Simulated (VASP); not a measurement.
# YbC6 (P6_3/mmc) in VASP: further runs

The runs below take YbC6 through single point, relaxation of volume and atoms at fixed shape, with PBEsol.

Program: VASP 6.6.1. These are calculated values, not measurements. Logs are shortened: lines on timing, memory, paths and dates and some standing lists are left out, and cuts for length are marked.

## Step 1: The cell of the first run

It takes space group P6_3/mmc (No. 194, hexagonal). Conventional cell: a = 4.323 Å, b = 4.323 Å, c = 8.728 Å, α = 90.00°, β = 90.00°, γ = 120.00°. Yb (site symmetry -6m2) has 12 C at 2.61 Å within 3.4 Å. Within 1.9 Å of C (site symmetry 2) lie 3 C at 1.44 Å.

## Step 2: Single point, PBEsol

Input file INCAR:

```
SYSTEM = YbC6
ALGO = Normal ; EDIFF = 1E-6
ENCUT = 520 ; GGA = PS
ISIF = 2 ; ISMEAR = -1
LASPH = .TRUE. ; LCHARG = .FALSE.
LREAL = .FALSE. ; LWAVE = .FALSE.
NBANDS = 61 ; NELM = 60
PREC = Accurate ; SIGMA = 0.05
```

Input file KPOINTS:

```
k-points
0
G
  7 7 3
  0 0 0
```

Input file POSCAR:

```
YbC6
1.0
    4.3234309369      0.0000000000      0.0000000000
   -2.1617154685      3.7442010229      0.0000000000
    0.0000000000      0.0000000000      8.7277911020
Yb C
2 12
Direct
    0.6666666667      0.3333333333      0.7500000000
    0.3333333333      0.6666666667      0.2500000000
    0.3333895282      0.0000000000      0.0000000000
    0.0000000000      0.3333895282      0.0000000000
    0.0000000000      0.3333895282      0.5000000000
    0.0000000000      0.6666104718      0.0000000000
    0.0000000000      0.6666104718      0.5000000000
    0.3333895282      0.0000000000      0.5000000000
    0.3333895282      0.3333895282      0.0000000000
    0.3333895282      0.3333895282      0.5000000000
    0.6666104718      0.0000000000      0.0000000000
    0.6666104718      0.0000000000      0.5000000000
    0.6666104718      0.6666104718      0.0000000000
    0.6666104718      0.6666104718      0.5000000000
```

Potentials or basis: VASP PAW PBE potentials, release 64 (Yb, C).

Launch:

```
> cat potpaw_PBE.64/Yb/POTCAR potpaw_PBE.64/C/POTCAR > POTCAR
> mpirun -np 1 vasp_std > vasp.out
```

OUTCAR:

```text
SYSTEM = YbC6
   EDIFF = 1E-6
   ENCUT = 520
   GGA = PS
   ISIF = 2
   ISMEAR = -1
   LASPH = .TRUE.
   LREAL = .FALSE.
   NELM = 60
   PREC = Accurate

 ion  position               nearest neighbor table
   1  0.667  0.333  0.750-   4 2.61   5 2.61  11 2.61  12 2.61   6 2.61   7 2.61   3 2.61   8 2.61
                             9 2.61  10 2.61  13 2.61  14 2.61
   2  0.333  0.667  0.250-   6 2.61   7 2.61   3 2.61   8 2.61   5 2.61   4 2.61  11 2.61  12 2.61
                            13 2.61  14 2.61   9 2.61  10 2.61
   3  0.333  0.000  0.000-  11 1.44   6 1.44   9 1.44   2 2.61   1 2.61
   4  0.000  0.333  0.000-   6 1.44   9 1.44  11 1.44   1 2.61   2 2.61
   5  0.000  0.333  0.500-   7 1.44  10 1.44  12 1.44   1 2.61   2 2.61
   6  0.000  0.667  0.000-   4 1.44  13 1.44   3 1.44   2 2.61   1 2.61
   7  0.000  0.667  0.500-   5 1.44  14 1.44   8 1.44   2 2.61   1 2.61
   8  0.333  0.000  0.500-  12 1.44   7 1.44  10 1.44   2 2.61   1 2.61
   9  0.333  0.333  0.000-  13 1.44   4 1.44   3 1.44   1 2.61   2 2.61
  10  0.333  0.333  0.500-  14 1.44   5 1.44   8 1.44   1 2.61   2 2.61
  11  0.667  0.000  0.000-   3 1.44   4 1.44  13 1.44   1 2.61   2 2.61
  12  0.667  0.000  0.500-   8 1.44   5 1.44  14 1.44   1 2.61   2 2.61
  13  0.667  0.667  0.000-   9 1.44   6 1.44  11 1.44   2 2.61   1 2.61
  14  0.667  0.667  0.500-  10 1.44   7 1.44  12 1.44   2 2.61   1 2.61

  LATTYP: Found a hexagonal cell.
 ALAT       =     4.3234309369
 C/A-ratio  =     2.0187187512

  Lattice vectors:

 A1 = (   4.3234309369,   0.0000000000,   0.0000000000)
 A2 = (  -2.1617154685,   3.7442010229,   0.0000000000)
 A3 = (   0.0000000000,   0.0000000000,   8.7277911020)

Analysis of symmetry for initial positions (statically):
=====================================================================
 Subroutine PRICEL returns:
 Original cell was already a primitive cell.

 Routine SETGRP: Setting up the symmetry group for a
 hexagonal supercell.

 Subroutine GETGRP returns: Found 24 space group operations
 (whereof 12 operations were pure point group operations)
 out of a pool of 24 trial point group operations.

The static configuration has the point symmetry D_3d.
 The point group associated with its full space group is D_6h.

Analysis of symmetry for dynamics (positions and initial velocities):
=====================================================================
 Subroutine PRICEL returns:
 Original cell was already a primitive cell.

 Routine SETGRP: Setting up the symmetry group for a
 hexagonal supercell.

 Subroutine GETGRP returns: Found 24 space group operations
 (whereof 12 operations were pure point group operations)
 out of a pool of 24 trial point group operations.

The dynamic configuration has the point symmetry D_3d.
 The point group associated with its full space group is D_6h.

 Subroutine INISYM returns: Found 24 space group operations
 (whereof 12 operations are pure point group operations),
 and found     1 'primitive' translations

----------------------------------------------------------------------------------------

                                     Primitive cell

  volume of cell :     141.2837

  direct lattice vectors                    reciprocal lattice vectors
     4.323430937  0.000000000  0.000000000     0.231297785  0.133539839  0.000000000
    -2.161715469  3.744201023  0.000000000     0.000000000  0.267079677  0.000000000
     0.000000000  0.000000000  8.727791102     0.000000000  0.000000000  0.114576528

  length of vectors
     4.323430937  4.323430937  8.727791102     0.267079677  0.267079677  0.114576528

  position of ions in fractional coordinates (direct lattice)
     0.666666667  0.333333333  0.750000000
     0.333333333  0.666666667  0.250000000
     0.333389528  0.000000000  0.000000000
     0.000000000  0.333389528  0.000000000
     0.000000000  0.333389528  0.500000000
     0.000000000  0.666610472  0.000000000
     0.000000000  0.666610472  0.500000000
     0.333389528  0.000000000  0.500000000
     0.333389528  0.333389528  0.000000000
     0.333389528  0.333389528  0.500000000
     0.666610472  0.000000000  0.000000000
     0.666610472  0.000000000  0.500000000
     0.666610472  0.666610472  0.000000000
     0.666610472  0.666610472  0.500000000

[... 28 lines left out ...]
     0.033042541  0.019077120  0.000000000     0.142857143  0.000000000  0.000000000
     0.000000000  0.038154240  0.000000000     0.000000000  0.142857143  0.000000000
     0.000000000  0.000000000  0.038192176     0.000000000  0.000000000  0.333333333

  Length of vectors
     0.038154240  0.038154240  0.038192176

  Shift w.r.t. Gamma in fractional coordinates (k-lattice)
     0.000000000  0.000000000  0.000000000

 Subroutine IBZKPT returns following result:
 ===========================================

 Found     16 irreducible k-points:

 Following reciprocal coordinates:
            Coordinates               Weight
  0.000000  0.000000  0.000000      1.000000
  0.142857 -0.000000  0.000000      6.000000
  0.285714  0.000000  0.000000      6.000000
  0.428571  0.000000  0.000000      6.000000
  0.142857  0.142857  0.000000      6.000000
  0.285714  0.142857  0.000000     12.000000
[... 8 lines left out ...]
  0.428571  0.142857  0.333333     12.000000
  0.285714  0.285714  0.333333     12.000000
   k-points           NKPTS =     16   k-points in BZ     NKDIM =     16   number of bands    NBANDS=     61
   number of dos      NEDOS =    301   number of ions     NIONS =     14
   total plane-waves  NPLWV =  71680
   dimension x,y,z NGX =    32 NGY =   32 NGZ =   70
   dimension x,y,z NGXF=    64 NGYF=   64 NGZF=  140
   ions per type =               2  12
   NGX,Y,Z   is equivalent  to a cutoff of  12.30, 12.30, 13.33 a.u.
   NGXF,Y,Z  is equivalent  to a cutoff of  24.61, 24.61, 26.67 a.u.
 SYSTEM =  YbC6
   PREC   = accura    normal or accurate (medium, high low for compatibility)
   ISTART =      0    job   : 0-new  1-cont  2-samecut
   ICHARG =      2    charge: 1-file 2-atom 10-const
   ISPIN  =      1    spin polarized calculation?
   LNONCOLLINEAR =      F non collinear calculations
   LSORBIT =      F    spin-orbit coupling
   LASPH  =      T    aspherical Exc in radial PAW
   ENCUT  =  520.0 eV  38.22 Ry    6.18 a.u.   8.04  8.04 16.23*2*pi/ulx,y,z
   NELM   =     60;   NELMIN=  2; NELMDL= -5     # of ELM steps
   EDIFF  = 0.1E-05   stopping-criterion for ELM
   LREAL  =      F    real-space projection
   EDIFFG = 0.1E-04   stopping-criterion for IOM
   NSW    =      0    number of steps for IOM
   IBRION =     -1    ionic relax: 0-MD 1-quasi-New 2-CG
   NFREE  =      0    steps in history (QN), initial steepest desc. (CG)
   ISIF   =      2    stress and relaxation
   ISYM   =      2    0-nonsym 1-usesym 2-fastsym
   POTIM  = 0.5000    time-step for ionic-motion
   TEBEG  =    0.0;   TEEND  =   0.0 temperature during run
   PSTRESS=    0.0 pullay stress
   NELECT =      96.0000    total number of electrons
   NUPDOWN=      -1.0000    fix difference up-down
   EMIN   =  10.00;   EMAX   =-10.00  energy-range for DOS
   EFERMI =   0.00;   METHOD = LEGACY
   ISMEAR =    -1;   SIGMA  =   0.05  broadening in eV -4-tet -1-fermi 0-gaus
   EFERMI_NEDOS =   21; number of points for ismear=-14 and -15
   IALGO  =     38    algorithm
   IMIX   =      4    mixing-type and parameters
     AMIX     =   0.40;   BMIX     =  1.00
     AMIX_MAG =   1.60;   BMIX_MAG =  1.00
  volume/ion in A,a.u.               =      10.09        68.10
  Fermi-wavevector in a.u.,A,eV,Ry     =   1.439244  2.719778 28.183443  2.071425
  Thomas-Fermi vector in A             =   2.558122
   LORBIT       =      0    0 simple, 1 ext, 2 COOP (PROOUT), +10 PAW based schemes
   GGA     = PS    functional components
   LHFCALC =     F    Hartree Fock is set to
   AEXX    =    0.0000 exact exchange contribution
   IVDW    =     0    specifies the selected vdW correction
   LEPSILON=     F    determine dielectric tensor
   LRPA    =     F    only Hartree local field effects (RPA)
 non-spin polarized calculation
  energy-cutoff  :      520.00
  volume of cell :      141.28
 maximum number of plane-waves:      3830
   NGX = 17   NGY = 17   NGZ = 33

 number of electron      96.0000015 magnetization

 Free energy of the ion-electron system (eV)
  ---------------------------------------------------
  ext. energy  EPLUGINS =         0.00000000
  ---------------------------------------------------
  free energy    TOTEN  =      -124.70653109 eV

  energy without entropy =     -124.67512604  energy(sigma->0) =     -124.69082857

 E-fermi :   5.9948     XC(G=0): -11.2953

 val. band max:        5.9702360643   @ k =   0.2857   0.0000   0.0000
 cond. band min:       6.0387030790   @ k =   0.1429   0.1429   0.0000
 fundamental gap:      0.0684670147
 Fermi energy:         5.9947833695

 k-point     1 :       0.0000    0.0000    0.0000
  band No.  band energies     occupation
      1     -46.0106      2.00000
      2     -46.0102      2.00000
      3     -18.9348      2.00000
      4     -18.6645      2.00000
      5     -18.3922      2.00000
      6     -18.3922      2.00000
[... 997 lines left out ...]
     59      11.1523      0.00000
     60      11.4141      0.00000
 [bands above 60 left out]

------------------------ aborting loop because EDIFF is reached ----------------------------------------

  FORCE on cell =-STRESS in cart. coord.  units (eV):
  Direction    XX          YY          ZZ          XY          YZ          ZX
  --------------------------------------------------------------------------------------
  -------------------------------------------------------------------------------------
  Total        0.6284279      0.6284279     -1.0648703     -0.0000000      0.0000000      0.0000000
  in kB        7.1264628      7.1264628    -12.0757826     -0.0000000      0.0000000      0.0000000
  external PRESSURE =       0.7257143 kB  Pullay stress =       0.0000000 kB

 VOLUME and BASIS-vectors are now :
 -----------------------------------------------------------------------------
  energy-cutoff  :      520.00
  volume of cell :      141.28
      direct lattice vectors                 reciprocal lattice vectors
     4.323430937  0.000000000  0.000000000     0.231297785  0.133539839  0.000000000
    -2.161715469  3.744201023  0.000000000     0.000000000  0.267079677  0.000000000
     0.000000000  0.000000000  8.727791102     0.000000000  0.000000000  0.114576528

 POSITION                                       TOTAL-FORCE (eV/Angst)
 -----------------------------------------------------------------------------------
      2.16172      1.24807      6.54584        -0.000000     -0.000000      0.000000
     -0.00000      2.49613      2.18195        -0.000000      0.000000      0.000000
      1.44139      0.00000      0.00000        -0.004897     -0.000000      0.000000
     -0.72069      1.24828      0.00000         0.002448     -0.004241     -0.000000
     -0.72069      1.24828      4.36390         0.002448     -0.004241      0.000000
     -1.44102      2.49592      0.00000        -0.002448      0.004241      0.000000
     -1.44102      2.49592      4.36390        -0.002448      0.004241      0.000000
      1.44139      0.00000      4.36390        -0.004897      0.000000     -0.000000
      0.72069      1.24828      0.00000        -0.002448     -0.004241     -0.000000
      0.72069      1.24828      4.36390        -0.002448     -0.004241     -0.000000
      2.88204      0.00000      0.00000         0.004897      0.000000      0.000000
      2.88204      0.00000      4.36390         0.004897     -0.000000     -0.000000
      1.44102      2.49592      0.00000         0.002448      0.004241      0.000000
      1.44102      2.49592      4.36390         0.002448      0.004241      0.000000
 -----------------------------------------------------------------------------------
    total drift:                                0.000000     -0.000000      0.000000

  FREE ENERGIE OF THE ION-ELECTRON SYSTEM (eV)
  ---------------------------------------------------
  free  energy   TOTEN  =      -124.7065310946 eV

  energy  without entropy=     -124.6751260422  energy(sigma->0) =     -124.69082857
```

It took 4.8 min on 1 thread of Intel Xeon 6975P-C (Granite Rapids), shared host; peak memory 0.33 GiB.

What came out:

- Free energy: -124.7065 eV
- Pressure: 0.1 GPa
- Largest force: 0.005 eV/Å
- Band gap on the k mesh: zero (bands 48 and 49 overlap by 1.48 eV)

Forces in eV/Å, atoms in the order of the input:
```
Yb   0.000  0.000  0.000
Yb   0.000  0.000  0.000
C   -0.005  0.000  0.000
C    0.002 -0.004  0.000
C    0.002 -0.004  0.000
C   -0.002  0.004  0.000
C   -0.002  0.004  0.000
C   -0.005  0.000  0.000
C   -0.002 -0.004  0.000
C   -0.002 -0.004  0.000
C    0.005  0.000  0.000
C    0.005  0.000  0.000
C    0.002  0.004  0.000
C    0.002  0.004  0.000
```

Caveat: the PAW data sets were made with another functional, which shifts forces and pressure a little; spin-orbit coupling is left out, which moves the levels of the heavy elements.

## Step 3: Relaxation of volume and atoms at fixed shape, PBEsol

This run uses another cell than the first one, of 10.22 Å³/atom.

Input file INCAR:

```
SYSTEM = YbC6
ALGO = Normal
EDIFF = 1E-7
EDIFFG = -0.01
ENCUT = 600
GGA = PS
IBRION = 2
ISIF = 8
ISMEAR = -1
LASPH = .True.
LCHARG = .False.
LREAL = .False.
LWAVE = .False.
NELM = 60
NSW = 80
PREC = Accurate
SIGMA = 0.05
```

Input file KPOINTS:

```
k-points
0
Gamma
  7 7 3
  0 0 0
```

Input file POSCAR:

```
YbC6
1.0
    4.3421700000      0.0000000000      0.0000000000
   -2.1710850000      3.7604295276      0.0000000000
    0.0000000000      0.0000000000      8.7656200000
Yb C
2 12
Direct
    0.6666666667      0.3333333333      0.7500000000
    0.3333333333      0.6666666667      0.2500000000
    0.3333333333      0.0000000000      0.0000000000
    0.0000000000      0.3333333333      0.0000000000
    0.0000000000      0.3333333333      0.5000000000
    0.0000000000      0.6666666667      0.0000000000
    0.0000000000      0.6666666667      0.5000000000
    0.3333333333      0.0000000000      0.5000000000
    0.3333333333      0.3333333333      0.0000000000
    0.3333333333      0.3333333333      0.5000000000
    0.6666666667      0.0000000000      0.0000000000
    0.6666666667      0.0000000000      0.5000000000
    0.6666666667      0.6666666667      0.0000000000
    0.6666666667      0.6666666667      0.5000000000
```

Potentials or basis: VASP PAW PBE potentials, release 64 (Yb, C).

Launch:

```
> cat potpaw_PBE.64/Yb/POTCAR potpaw_PBE.64/C/POTCAR > POTCAR
> mpirun -np 1 vasp_std > vasp.out
```

Wall time 26 min (1 thread of Intel Xeon 6975P-C (Granite Rapids), shared host); peak memory 0.41 GiB.

It converged, with:

```
Free energy                           : -124.7379 eV
Relaxed volume                        : 10.10 Å³/atom
Relaxed cell                          : a = 4.324 Å, b = 4.324 Å, c = 8.730 Å, α = 90.00°, β = 90.00°, γ = 120.00°
Space group after relaxing (to 0.1 Å) : P6_3/mmc (No. 194)
Energy gained by relaxing             : 1.1 meV/atom
Ionic steps                           : 6
Pressure after relaxing               : 0.1 GPa
Band gap on the k mesh                : zero (bands 48 and 49 overlap by 1.48 eV)
```

Stress tensor (GPa, compression positive):
```
 0.61  0.00  0.00
 0.00  0.61  0.00
 0.00  0.00 -0.94
```

Step by step:
```csv
step,energy change (eV),largest force (eV/Å),pressure (GPa),volume (Å³)
1,0.0000,0.0210,-4.05,143.13
2,0.0489,0.0885,6.01,137.85
3,-0.0154,0.0123,-0.09,141.36
4,-0.0154,0.0133,0.21,141.31
5,-0.0151,0.0371,-0.37,141.54
6,-0.0154,0.0005,0.09,141.37
```

Final structure:
```yaml
crystal:
  lattice:
    - [4.32436, 0.00000, 0.00000]
    - [-2.16218, 3.74500, 0.00000]
    - [0.00000, 0.00000, 8.72966]
  atoms:
    - { symbol: Yb, position: [0.66667, 0.33333, 0.75000] }
    - { symbol: Yb, position: [0.33333, 0.66667, 0.25000] }
    - { symbol: C, position: [0.33338, 0.00000, 0.00000] }
    - { symbol: C, position: [0.00000, 0.33338, 0.00000] }
    - { symbol: C, position: [0.00000, 0.33338, 0.50000] }
    - { symbol: C, position: [0.00000, 0.66662, 0.00000] }
    - { symbol: C, position: [0.00000, 0.66662, 0.50000] }
    - { symbol: C, position: [0.33338, 0.00000, 0.50000] }
    - { symbol: C, position: [0.33338, 0.33338, 0.00000] }
    - { symbol: C, position: [0.33338, 0.33338, 0.50000] }
    - { symbol: C, position: [0.66662, 0.00000, 0.00000] }
    - { symbol: C, position: [0.66662, 0.00000, 0.50000] }
    - { symbol: C, position: [0.66662, 0.66662, 0.00000] }
    - { symbol: C, position: [0.66662, 0.66662, 0.50000] }
```

Levels at points of the mesh, in eV from the Fermi level:
| k point | band 45 | band 46 | band 47 | band 48 | band 49 | band 50 | band 51 | band 52 |
| --- | --- | --- | --- | --- | --- | --- | --- | --- |
| (0.00, 0.00, 0.00) | -0.70 | -0.68 | -0.68 | -0.59 | -0.59 | -0.56 | -0.56 | 0.40 |

Caveat: the PAW data sets were made with another functional, which shifts forces and pressure a little; spin-orbit coupling is left out, which moves the levels of the heavy elements.

The gap in the log of VASP goes by the Fermi energy; the results here count the filled bands.